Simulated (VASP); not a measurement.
# TeRh (P6_3mc) in VASP: notebook

The runs below take TeRh through single point, with PBEsol.

Everything below comes from runs of VASP 6.6.1. Logs are shortened: lines on timing, memory, paths and dates and some standing lists are left out, and cuts for length are marked.

## 1. The cell of the first run

It takes space group P6_3mc (No. 186, hexagonal). Conventional cell: a = 3.990 Å, b = 3.990 Å, c = 5.660 Å, α = 90.00°, β = 90.00°, γ = 120.00°. Within 3.4 Å of Te (site symmetry 3m) lie 6 Rh at 2.60 to 2.81 Å. Within 3.4 Å of Rh (site symmetry 3m) lie 6 Te at 2.60 to 2.81 Å and 2 Rh at 2.83 Å.

## 2. Single point, PBEsol (all Te atoms moved -0.200 Å, as atom 1 along Cartesian [0 0 1])

Contents of INCAR:

```
SYSTEM = TeRh
PREC = Accurate
ENCUT = 520
EDIFF = 1E-7
ISMEAR = 0
SIGMA = 0.15
LREAL = .FALSE.
LASPH = .TRUE.
NELM = 100
ALGO = Fast
ISIF = 2
LWAVE = .FALSE.
LCHARG = .FALSE.
GGA = PS
NBANDS = 29
```

Contents of KPOINTS:

```
Automatic mesh
0
G
  12 12 8
  0 0 0
```

Contents of POSCAR:

```
TeRh
1.0
    3.9899994106      0.0000000000      0.0000000000
   -1.9949997053      3.4554408507      0.0000000000
    0.0000000000      0.0000000000      5.6600000000
Te Rh
2 2
Direct
    0.3333333333      0.6666666667      0.2146643110
    0.6666666667      0.3333333333      0.7146643110
    0.0000000000      0.0000000000      0.0000000000
    0.0000000000      0.0000000000      0.5000000000
```

Potentials or basis: VASP PAW PBE potentials, release 64 (Te, Rh_pv).

Started as:

```bash
cat potpaw_PBE.64/Te/POTCAR potpaw_PBE.64/Rh_pv/POTCAR > POTCAR
mpirun -np 1 vasp_std > vasp.out
```

OUTCAR:

```text
SYSTEM = TeRh
   PREC = Accurate
   ENCUT = 520
   EDIFF = 1E-7
   ISMEAR = 0
   LREAL = .FALSE.
   LASPH = .TRUE.
   NELM = 100
   ISIF = 2
   GGA = PS

 ion  position               nearest neighbor table
   1  0.333  0.667  0.215-   3 2.60   3 2.60   3 2.60   4 2.81   4 2.81   4 2.81   2 3.65   2 3.65
                             2 3.65   2 3.65   2 3.65   2 3.65
   2  0.667  0.333  0.715-   4 2.60   4 2.60   4 2.60   3 2.81   3 2.81   3 2.81   1 3.65   1 3.65
                             1 3.65   1 3.65   1 3.65   1 3.65
   3  0.000  0.000  0.000-   1 2.60   1 2.60   1 2.60   2 2.81   2 2.81   2 2.81   4 2.83   4 2.83

   4  0.000  0.000  0.500-   2 2.60   2 2.60   2 2.60   1 2.81   1 2.81   1 2.81   3 2.83   3 2.83

  LATTYP: Found a hexagonal cell.
 ALAT       =     3.9899994106
 C/A-ratio  =     1.4185465755

  Lattice vectors:

 A1 = (   3.9899994106,   0.0000000000,   0.0000000000)
 A2 = (  -1.9949997053,   3.4554408507,   0.0000000000)
 A3 = (   0.0000000000,   0.0000000000,   5.6600000000)

Analysis of symmetry for initial positions (statically):
=====================================================================
 Subroutine PRICEL returns:
 Original cell was already a primitive cell.

 Routine SETGRP: Setting up the symmetry group for a
 hexagonal supercell.

 Subroutine GETGRP returns: Found 12 space group operations
 (whereof  6 operations were pure point group operations)
 out of a pool of 24 trial point group operations.

The static configuration has the point symmetry C_3v.
 The point group associated with its full space group is C_6v.

Analysis of symmetry for dynamics (positions and initial velocities):
=====================================================================
 Subroutine PRICEL returns:
 Original cell was already a primitive cell.

 Routine SETGRP: Setting up the symmetry group for a
 hexagonal supercell.

 Subroutine GETGRP returns: Found 12 space group operations
 (whereof  6 operations were pure point group operations)
 out of a pool of 24 trial point group operations.

The dynamic configuration has the point symmetry C_3v.
 The point group associated with its full space group is C_6v.

 Subroutine INISYM returns: Found 12 space group operations
 (whereof  6 operations are pure point group operations),
 and found     1 'primitive' translations

----------------------------------------------------------------------------------------

                                     Primitive cell

  volume of cell :      78.0356

  direct lattice vectors                    reciprocal lattice vectors
     3.989999411  0.000000000  0.000000000     0.250626603  0.144699337  0.000000000
    -1.994999705  3.455440851  0.000000000     0.000000000  0.289398674  0.000000000
     0.000000000  0.000000000  5.660000000     0.000000000  0.000000000  0.176678445

  length of vectors
     3.989999411  3.989999411  5.660000000     0.289398674  0.289398674  0.176678445

  position of ions in fractional coordinates (direct lattice)
     0.333333333  0.666666667  0.214664311
     0.666666667  0.333333333  0.714664311
     0.000000000  0.000000000  0.000000000
     0.000000000  0.000000000  0.500000000

  ion indices of the primitive-cell ions
   primitive index   ion index
                 1           1
                 2           2
                 3           3
                 4           4

----------------------------------------------------------------------------------------

 KPOINTS: Automatic mesh

Automatic generation of k-mesh.
 Grid dimensions read from file:
 generate k-points for:   12   12    8

 Generating k-lattice:

  Cartesian coordinates                     Fractional coordinates (reciprocal lattice)
     0.020885550  0.012058278  0.000000000     0.083333333  0.000000000  0.000000000
     0.000000000  0.024116556  0.000000000     0.000000000  0.083333333  0.000000000
     0.000000000  0.000000000  0.022084806     0.000000000  0.000000000  0.125000000

  Length of vectors
     0.024116556  0.024116556  0.022084806

  Shift w.r.t. Gamma in fractional coordinates (k-lattice)
     0.000000000  0.000000000  0.000000000

 Subroutine IBZKPT returns following result:
 ===========================================

 Found     95 irreducible k-points:

 Following reciprocal coordinates:
            Coordinates               Weight
  0.000000  0.000000  0.000000      1.000000
  0.083333  0.000000  0.000000      6.000000
  0.166667  0.000000  0.000000      6.000000
  0.250000  0.000000  0.000000      6.000000
  0.333333 -0.000000  0.000000      6.000000
  0.416667  0.000000  0.000000      6.000000
[... 16 lines left out ...]
  0.250000  0.000000  0.125000     12.000000
  0.333333 -0.000000  0.125000     12.000000
 [... further k-points ...]
   k-points           NKPTS =     95   k-points in BZ     NKDIM =     95   number of bands    NBANDS=     29
   number of dos      NEDOS =    301   number of ions     NIONS =      4
   total plane-waves  NPLWV =  37800
   dimension x,y,z NGX =    30 NGY =   30 NGZ =   42
   dimension x,y,z NGXF=    60 NGYF=   60 NGZF=   84
   ions per type =               2   2
   NGX,Y,Z   is equivalent  to a cutoff of  12.50, 12.50, 12.34 a.u.
   NGXF,Y,Z  is equivalent  to a cutoff of  25.00, 25.00, 24.67 a.u.
 SYSTEM =  TeRh
   PREC   = accura    normal or accurate (medium, high low for compatibility)
   ISTART =      0    job   : 0-new  1-cont  2-samecut
   ICHARG =      2    charge: 1-file 2-atom 10-const
   ISPIN  =      1    spin polarized calculation?
   LNONCOLLINEAR =      F non collinear calculations
   LSORBIT =      F    spin-orbit coupling
   LASPH  =      T    aspherical Exc in radial PAW
   ENCUT  =  520.0 eV  38.22 Ry    6.18 a.u.   7.42  7.42 10.52*2*pi/ulx,y,z
   NELM   =    100;   NELMIN=  2; NELMDL= -5     # of ELM steps
   EDIFF  = 0.1E-06   stopping-criterion for ELM
   LREAL  =      F    real-space projection
   EDIFFG = 0.1E-05   stopping-criterion for IOM
   NSW    =      0    number of steps for IOM
   IBRION =     -1    ionic relax: 0-MD 1-quasi-New 2-CG
   NFREE  =      0    steps in history (QN), initial steepest desc. (CG)
   ISIF   =      2    stress and relaxation
   ISYM   =      2    0-nonsym 1-usesym 2-fastsym
   POTIM  = 0.5000    time-step for ionic-motion
   TEBEG  =    0.0;   TEEND  =   0.0 temperature during run
   PSTRESS=    0.0 pullay stress
   NELECT =      42.0000    total number of electrons
   NUPDOWN=      -1.0000    fix difference up-down
   EMIN   =  10.00;   EMAX   =-10.00  energy-range for DOS
   EFERMI =   0.00;   METHOD = LEGACY
   ISMEAR =     0;   SIGMA  =   0.15  broadening in eV -4-tet -1-fermi 0-gaus
   EFERMI_NEDOS =   21; number of points for ismear=-14 and -15
   IALGO  =     68    algorithm
   IMIX   =      4    mixing-type and parameters
     AMIX     =   0.40;   BMIX     =  1.00
     AMIX_MAG =   1.60;   BMIX_MAG =  1.00
  volume/ion in A,a.u.               =      19.51       131.65
  Fermi-wavevector in a.u.,A,eV,Ry     =   1.331661  2.516474 24.127498  1.773321
  Thomas-Fermi vector in A             =   2.460655
   LORBIT       =      0    0 simple, 1 ext, 2 COOP (PROOUT), +10 PAW based schemes
   GGA     = PS    functional components
   LHFCALC =     F    Hartree Fock is set to
   AEXX    =    0.0000 exact exchange contribution
   IVDW    =     0    specifies the selected vdW correction
   LEPSILON=     F    determine dielectric tensor
   LRPA    =     F    only Hartree local field effects (RPA)
 non-spin polarized calculation
 RMM-DIIS sequential band-by-band and
 Gauss-broadening in eV      SIGMA  =   0.15
  energy-cutoff  :      520.00
  volume of cell :       78.04
 maximum number of plane-waves:      2124
 NGX is ok and might be reduce to    30
   NGX = 15   NGY = 15   NGZ = 21

 number of electron      42.0000023 magnetization

 Free energy of the ion-electron system (eV)
  ---------------------------------------------------
  ext. energy  EPLUGINS =         0.00000000
  ---------------------------------------------------
  free energy    TOTEN  =       -24.51413907 eV

  energy without entropy =      -24.48592390  energy(sigma->0) =      -24.50003149

 E-fermi :  10.4617     XC(G=0): -11.8286

 val. band max:       10.4536613806   @ k =   0.3333   0.0833   0.5000
 cond. band min:      10.4636983877   @ k =   0.3333   0.2500   0.1250
 fundamental gap:      0.0100370072
 Fermi energy:        10.4617399834

 k-point     1 :       0.0000    0.0000    0.0000
  band No.  band energies     occupation
      1     -35.9823      2.00000
      2     -35.8224      2.00000
      3     -35.8224      2.00000
      4     -35.7973      2.00000
      5     -35.7973      2.00000
      6     -35.7371      2.00000
[... 21 lines left out ...]
     28      15.8868      0.00000
     29      19.2356      0.00000

 k-point     2 :       0.0833    0.0000    0.0000
  band No.  band energies     occupation
      1     -35.9822      2.00000
      2     -35.8231      2.00000
      3     -35.8226      2.00000
      4     -35.7978      2.00000
      5     -35.7974      2.00000
      6     -35.7370      2.00000
[... 21 lines left out ...]
     28      16.3226      0.00000
     29      18.3713      0.00000

 k-point     3 :       0.1667    0.0000    0.0000
  band No.  band energies     occupation
      1     -35.9817      2.00000
      2     -35.8249      2.00000
      3     -35.8231      2.00000
      4     -35.7992      2.00000
      5     -35.7976      2.00000
      6     -35.7368      2.00000
[... 21 lines left out ...]
     28      17.1920      0.00000
     29      17.2915      0.00000

 k-point     4 :       0.2500    0.0000    0.0000
  band No.  band energies     occupation
      1     -35.9811      2.00000
      2     -35.8274      2.00000
      3     -35.8237      2.00000
      4     -35.8011      2.00000
      5     -35.7980      2.00000
      6     -35.7365      2.00000
[... 21 lines left out ...]
     28      16.9718      0.00000
     29      17.2229      0.00000

 k-point     5 :       0.3333   -0.0000    0.0000
  band No.  band energies     occupation
      1     -35.9805      2.00000
      2     -35.8300      2.00000
      3     -35.8244      2.00000
      4     -35.8030      2.00000
      5     -35.7983      2.00000
      6     -35.7363      2.00000
[... 21 lines left out ...]
     28      16.3457      0.00000
     29      18.3600      0.00000
[... 510 lines left out ...]
     28      16.3877      0.00000
     29      17.8505      0.00000

 k-point    22 :       0.1667    0.0000    0.1250
  band No.  band energies     occupation
      1     -35.9725      2.00000
      2     -35.8240      2.00000
      3     -35.8221      2.00000
      4     -35.8002      2.00000
      5     -35.7986      2.00000
      6     -35.7463      2.00000
[... 21 lines left out ...]
     28      17.3155      0.00000
     29      17.4314      0.00000

 k-point    23 :       0.2500    0.0000    0.1250
  band No.  band energies     occupation
      1     -35.9720      2.00000
      2     -35.8264      2.00000
      3     -35.8227      2.00000
      4     -35.8021      2.00000
      5     -35.7989      2.00000
      6     -35.7460      2.00000
[... 21 lines left out ...]
     28      17.1575      0.00000
     29      17.6120      0.00000

 k-point    24 :       0.3333   -0.0000    0.1250
  band No.  band energies     occupation
      1     -35.9714      2.00000
      2     -35.8289      2.00000
      3     -35.8234      2.00000
      4     -35.8040      2.00000
      5     -35.7993      2.00000
      6     -35.7457      2.00000
[... 21 lines left out ...]
     28      17.0554      0.00000
     29      18.3175      0.00000

 [... further k-points ...]

------------------------ aborting loop because EDIFF is reached ----------------------------------------

  FORCE on cell =-STRESS in cart. coord.  units (eV):
  Direction    XX          YY          ZZ          XY          YZ          ZX
  --------------------------------------------------------------------------------------
  -------------------------------------------------------------------------------------
  Total        1.0660605      1.0660605     -0.1031771      0.0000000      0.0000000      0.0000000
  in kB       21.8876790     21.8876790     -2.1183678      0.0000000      0.0000000      0.0000000
  external PRESSURE =      13.8856634 kB  Pullay stress =       0.0000000 kB

 VOLUME and BASIS-vectors are now :
 -----------------------------------------------------------------------------
  energy-cutoff  :      520.00
  volume of cell :       78.04
      direct lattice vectors                 reciprocal lattice vectors
     3.989999411  0.000000000  0.000000000     0.250626603  0.144699337  0.000000000
    -1.994999705  3.455440851  0.000000000     0.000000000  0.289398674  0.000000000
     0.000000000  0.000000000  5.660000000     0.000000000  0.000000000  0.176678445

 POSITION                                       TOTAL-FORCE (eV/Angst)
 -----------------------------------------------------------------------------------
     -0.00000      2.30363      1.21500         0.000000     -0.000000      0.720953
      1.99500      1.15181      4.04500        -0.000000      0.000000      0.720953
      0.00000      0.00000      0.00000        -0.000000      0.000000     -0.720953
      0.00000      0.00000      2.83000         0.000000      0.000000     -0.720953
 -----------------------------------------------------------------------------------
    total drift:                               -0.000000      0.000000     -0.000053

  FREE ENERGIE OF THE ION-ELECTRON SYSTEM (eV)
  ---------------------------------------------------
  free  energy   TOTEN  =       -24.5141390741 eV

  energy  without entropy=      -24.4859239040  energy(sigma->0) =      -24.50003149
```

It took 3.7 min on 1 thread of Oxide Virtual Turin-like, shared host; peak memory 0.29 GiB.

What came out:

```
Free energy            : -24.5141 eV
Pressure               : 1.4 GPa
Largest force          : 0.721 eV/Å
Band gap on the k mesh : zero (bands 21 and 22 overlap by 2.87 eV)
```

Forces on the atoms (eV/Å):
```
Te   0.000  0.000  0.721
Te   0.000  0.000  0.721
Rh   0.000  0.000 -0.721
Rh   0.000  0.000 -0.721
```

Caveat: the cell differs from its parent crystal (all Te atoms moved -0.200 Å, as atom 1 along Cartesian [0 0 1]); the PAW data sets were made with another functional, which shifts forces and pressure a little; spin-orbit coupling is left out, which moves the levels of the heavy elements.

[end of part 1 of 2]
